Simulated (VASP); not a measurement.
# MgBr2 (P-3m1) in VASP: further runs, part 2 of 2

VASP 6.6.1. The steps go on from the part before.

## Step 3: Relaxation of cell and atoms, PBE

File INCAR:

```
SYSTEM = MgBr2
ALGO = Fast ; EDIFF = 1E-6
EDIFFG = -0.005 ; ENCUT = 600
GGA = PE ; IBRION = 2
ISIF = 3 ; ISMEAR = 0
LASPH = .TRUE. ; LCHARG = .FALSE.
LREAL = .FALSE. ; LWAVE = .FALSE.
NELM = 100 ; NSW = 100
PREC = Accurate ; SIGMA = 0.02
```

File KPOINTS:

```
k-points
0
G
  9 9 4
  0 0 0
```

File POSCAR:

```
MgBr2
1.0
    3.8831247218      0.0000000000      0.0000000000
   -1.9415623609      3.3628846551      0.0000000000
    0.0000000000      0.0000000000      7.2725267283
Mg Br
1 2
Direct
    0.0000000000      0.0000000000      0.0000000000
    0.3333333333      0.6666666667      0.2072317629
    0.6666666667      0.3333333333      0.7927682371
```

Potentials or basis: VASP PAW PBE potentials, release 64 (Mg, Br).

Started as:

```bash
> cat potpaw_PBE.64/Mg/POTCAR potpaw_PBE.64/Br/POTCAR > POTCAR
> mpirun -np 1 vasp_std > vasp.out
```

OUTCAR:

```text
SYSTEM = MgBr2
   EDIFF = 1E-6
   EDIFFG = -0.005
   ENCUT = 600
   GGA = PE
   IBRION = 2
   ISIF = 3
   ISMEAR = 0
   LASPH = .TRUE.
   LREAL = .FALSE.
   NELM = 100
   NSW = 100
   PREC = Accurate

 ion  position               nearest neighbor table
   1  0.000  0.000  0.000-   2 2.70   3 2.70   2 2.70   3 2.70   3 2.70   2 2.70
   2  0.333  0.667  0.207-   1 2.70   1 2.70   1 2.70
   3  0.667  0.333  0.793-   1 2.70   1 2.70   1 2.70

  LATTYP: Found a hexagonal cell.
 ALAT       =     3.8831247218
 C/A-ratio  =     1.8728542731

  Lattice vectors:

 A1 = (   3.8831247218,   0.0000000000,   0.0000000000)
 A2 = (  -1.9415623609,   3.3628846551,   0.0000000000)
 A3 = (   0.0000000000,   0.0000000000,   7.2725267283)

Analysis of symmetry for initial positions (statically):
=====================================================================
 Subroutine PRICEL returns:
 Original cell was already a primitive cell.

 Routine SETGRP: Setting up the symmetry group for a
 hexagonal supercell.

 Subroutine GETGRP returns: Found 12 space group operations
 (whereof 12 operations were pure point group operations)
 out of a pool of 24 trial point group operations.

The static configuration has the point symmetry D_3d.

Analysis of symmetry for dynamics (positions and initial velocities):
=====================================================================
 Subroutine PRICEL returns:
 Original cell was already a primitive cell.

 Routine SETGRP: Setting up the symmetry group for a
 hexagonal supercell.

 Subroutine GETGRP returns: Found 12 space group operations
 (whereof 12 operations were pure point group operations)
 out of a pool of 24 trial point group operations.

The dynamic configuration has the point symmetry D_3d.

 Subroutine INISYM returns: Found 12 space group operations
 (whereof 12 operations are pure point group operations),
 and found     1 'primitive' translations

----------------------------------------------------------------------------------------

                                     Primitive cell

  volume of cell :      94.9683

  direct lattice vectors                    reciprocal lattice vectors
     3.883124722  0.000000000  0.000000000     0.257524564  0.148681876  0.000000000
    -1.941562361  3.362884655  0.000000000     0.000000000  0.297363752  0.000000000
     0.000000000  0.000000000  7.272526728     0.000000000  0.000000000  0.137503792

  length of vectors
     3.883124722  3.883124722  7.272526728     0.297363752  0.297363752  0.137503792

  position of ions in fractional coordinates (direct lattice)
     0.000000000  0.000000000  0.000000000
     0.333333333  0.666666667  0.207231763
     0.666666667  0.333333333  0.792768237

  ion indices of the primitive-cell ions
   primitive index   ion index
                 1           1
[... 121 lines left out ...]
  ext. energy  EPLUGINS =         0.00000000
  ---------------------------------------------------
  free energy    TOTEN  =        -9.31944136 eV

  energy without entropy =       -9.31944136  energy(sigma->0) =       -9.31944136

------------------------ aborting loop because EDIFF is reached ----------------------------------------

  FORCE on cell =-STRESS in cart. coord.  units (eV):
  Direction    XX          YY          ZZ          XY          YZ          ZX
  --------------------------------------------------------------------------------------
  -------------------------------------------------------------------------------------
  Total       -0.0650107     -0.0650107     -0.0507749      0.0000000      0.0000000      0.0000000
  in kB       -1.0967736     -1.0967736     -0.8566062      0.0000000      0.0000000      0.0000000
  external PRESSURE =      -1.0167178 kB  Pullay stress =       0.0000000 kB

 VOLUME and BASIS-vectors are now :
 -----------------------------------------------------------------------------
  energy-cutoff  :      600.00
  volume of cell :       94.97
      direct lattice vectors                 reciprocal lattice vectors
     3.883124722  0.000000000  0.000000000     0.257524564  0.148681876  0.000000000
    -1.941562361  3.362884655  0.000000000     0.000000000  0.297363752  0.000000000
     0.000000000  0.000000000  7.272526728     0.000000000  0.000000000  0.137503792

 POSITION                                       TOTAL-FORCE (eV/Angst)
 -----------------------------------------------------------------------------------
      0.00000      0.00000      0.00000         0.000000      0.000000      0.000000
     -0.00000      2.24192      1.50710        -0.000000      0.000000     -0.015701
      1.94156      1.12096      5.76543         0.000000     -0.000000      0.015701
 -----------------------------------------------------------------------------------
    total drift:                               -0.000000      0.000000     -0.000000

  FREE ENERGIE OF THE ION-ELECTRON SYSTEM (eV)
  ---------------------------------------------------
  free  energy   TOTEN  =        -9.3194413613 eV

  energy  without entropy=       -9.3194413613  energy(sigma->0) =       -9.31944136

--------------------------------------- Ionic step        2  -------------------------------------------

 number of electron      16.0000001 magnetization

 Free energy of the ion-electron system (eV)
  ---------------------------------------------------
  ext. energy  EPLUGINS =         0.00000000
  ---------------------------------------------------
  free energy    TOTEN  =        -9.31953678 eV

  energy without entropy =       -9.31953678  energy(sigma->0) =       -9.31953678

 E-fermi :  -1.0448     XC(G=0):  -7.5013

 val. band max:       -1.1338460554   @ k =   0.0000   0.0000   0.0000
 cond. band min:       3.3430093491   @ k =   0.0000   0.0000   0.0000
 fundamental gap:      4.4768554045
 Fermi energy:        -1.0447644976

 k-point     1 :       0.0000    0.0000    0.0000
  band No.  band energies     occupation
      1     -14.6242      2.00000
      2     -14.1089      2.00000
      3      -3.9555      2.00000
      4      -1.4605      2.00000
      5      -1.4605      2.00000
      6      -1.3167      2.00000
      7      -1.1338      2.00000
      8      -1.1338      2.00000
      9       3.3430      0.00000
     10       4.9593      0.00000
     11       7.5216      0.00000
     12       7.7544      0.00000
[... 331 lines left out ...]
 k-point    24 :      -0.1111    0.3333    0.2500
  band No.  band energies     occupation
      1     -14.3038      2.00000
      2     -13.9750      2.00000
      3      -3.8080      2.00000
      4      -3.0765      2.00000
      5      -2.5234      2.00000
      6      -1.9053      2.00000
      7      -1.6028      2.00000
      8      -1.3664      2.00000
      9       5.0259      0.00000
     10       6.3379      0.00000
     11       6.6935      0.00000
     12       7.3076      0.00000

 [... further k-points ...]

------------------------ aborting loop because EDIFF is reached ----------------------------------------

  FORCE on cell =-STRESS in cart. coord.  units (eV):
  Direction    XX          YY          ZZ          XY          YZ          ZX
  --------------------------------------------------------------------------------------
  -------------------------------------------------------------------------------------
  Total        0.0051277      0.0051277      0.0140759     -0.0000000      0.0000000      0.0000000
  in kB        0.0867591      0.0867591      0.2381607     -0.0000000      0.0000000      0.0000000
  external PRESSURE =       0.1372263 kB  Pullay stress =       0.0000000 kB

 VOLUME and BASIS-vectors are now :
 -----------------------------------------------------------------------------
  energy-cutoff  :      600.00
  volume of cell :       94.69
      direct lattice vectors                 reciprocal lattice vectors
     3.879065187  0.000000000  0.000000000     0.257794069  0.148837475  0.000000000
    -1.939532593  3.359368995  0.000000000     0.000000000  0.297674951  0.000000000
     0.000000000  0.000000000  7.266588669    -0.000000000 -0.000000000  0.137616156

 POSITION                                       TOTAL-FORCE (eV/Angst)
 -----------------------------------------------------------------------------------
      0.00000      0.00000      0.00000        -0.000000      0.000000     -0.000000
     -0.00000      2.23958      1.50511        -0.000000      0.000000      0.003523
      1.93953      1.11979      5.76148         0.000000     -0.000000     -0.003523
 -----------------------------------------------------------------------------------
    total drift:                               -0.000000      0.000000     -0.000000

  FREE ENERGIE OF THE ION-ELECTRON SYSTEM (eV)
  ---------------------------------------------------
  free  energy   TOTEN  =        -9.3195367847 eV

  energy  without entropy=       -9.3195367847  energy(sigma->0) =       -9.31953678

 reached required accuracy - stopping structural energy minimisation
```

OSZICAR:

```text
N       E                     dE             d eps       ncg     rms          rms(c)
DAV:   1     0.103078991773E+03    0.10308E+03   -0.68233E+03  1032   0.120E+03
DAV:   2     0.324343560941E-01   -0.10305E+03   -0.94881E+02  1552   0.186E+02
DAV:   3    -0.942566087164E+01   -0.94581E+01   -0.94192E+01  1324   0.663E+01
[... 14 lines left out ...]
RMM:   3    -0.931953585094E+01    0.87856E-04   -0.56978E-04  1032   0.143E-01    0.253E-02
RMM:   4    -0.931953624293E+01   -0.39199E-06   -0.24087E-05  1032   0.401E-02    0.155E-02
RMM:   5    -0.931953807855E+01   -0.18356E-05   -0.12909E-05  1031   0.248E-02    0.606E-03
RMM:   6    -0.931953685476E+01    0.12238E-05   -0.42791E-06   951   0.129E-02    0.354E-03
RMM:   7    -0.931953678466E+01    0.70099E-07   -0.76573E-07   669   0.616E-03
   2 F= -.93195368E+01 E0= -.93195368E+01  d E =-.954234E-04
```

CONTCAR:

```text
MgBr2
   1.00000000000000
     3.8790651866613741    0.0000000000000000    0.0000000000000000
    -1.9395325933306871    3.3593689945425269    0.0000000000000000
     0.0000000000000000    0.0000000000000000    7.2665886688383052
  Mg              Br
     1     2
Direct
     0.0000000000000000    0.0000000000000000    0.0000000000000000
     0.3333333332999970    0.6666666667000030    0.2071276064526666
     0.6666666667000030    0.3333333332999970    0.7928723935473334

  0.00000000E+00  0.00000000E+00  0.00000000E+00
  0.00000000E+00  0.00000000E+00  0.00000000E+00
  0.00000000E+00  0.00000000E+00  0.00000000E+00
```

It took 48 s on 1 thread of Intel Xeon Platinum 8488C (Sapphire Rapids), shared host; peak memory 0.28 GiB.

Results:

| Quantity | Value |
| --- | --- |
| Free energy | -9.3195 eV |
| Relaxed volume | 31.56 Å³/atom |
| Relaxed cell | a = 3.879 Å, b = 3.879 Å, c = 7.267 Å, α = 90.00°, β = 90.00°, γ = 120.00° |
| Space group after relaxing (to 0.05 Å) | P-3m1 (No. 164) |
| Energy gained by relaxing | 0.0 meV/atom |
| Ionic steps | 2 |
| Pressure after relaxing | 0.0 GPa |
| Largest force after relaxing | 0.004 eV/Å |
| Band gap on the k mesh | 4.48 eV, direct |

Forces in eV/Å, atoms in the order of the input:
```
Mg   0.000  0.000  0.000
Br   0.000  0.000  0.004
Br   0.000  0.000 -0.004
```

Final structure:
```yaml
crystal:
  lattice:
    - [3.87907, 0.00000, 0.00000]
    - [-1.93953, 3.35937, 0.00000]
    - [0.00000, 0.00000, 7.26659]
  atoms:
    - { symbol: Mg, position: [0.00000, 0.00000, 0.00000] }
    - { symbol: Br, position: [0.33333, 0.66667, 0.20713] }
    - { symbol: Br, position: [0.66667, 0.33333, 0.79287] }
```

Levels at points of the mesh, in eV from the valence-band top:
```
           k point  band 5  band 6  band 7  band 8  band 9  band 10  band 11  band 12
(0.00, 0.00, 0.00)   -0.33   -0.18    0.00    0.00    4.48     6.09     8.66     8.89
(0.00, 0.00, 0.50)   -0.32   -0.32   -0.01   -0.01    5.21     5.99     8.22     8.85
```

Caveat: an odd mesh through Γ misses points on the zone boundary, where band edges often lie; this functional lacks dispersion, which binds the layers, so the pressure and a relaxed spacing across them are unreliable.
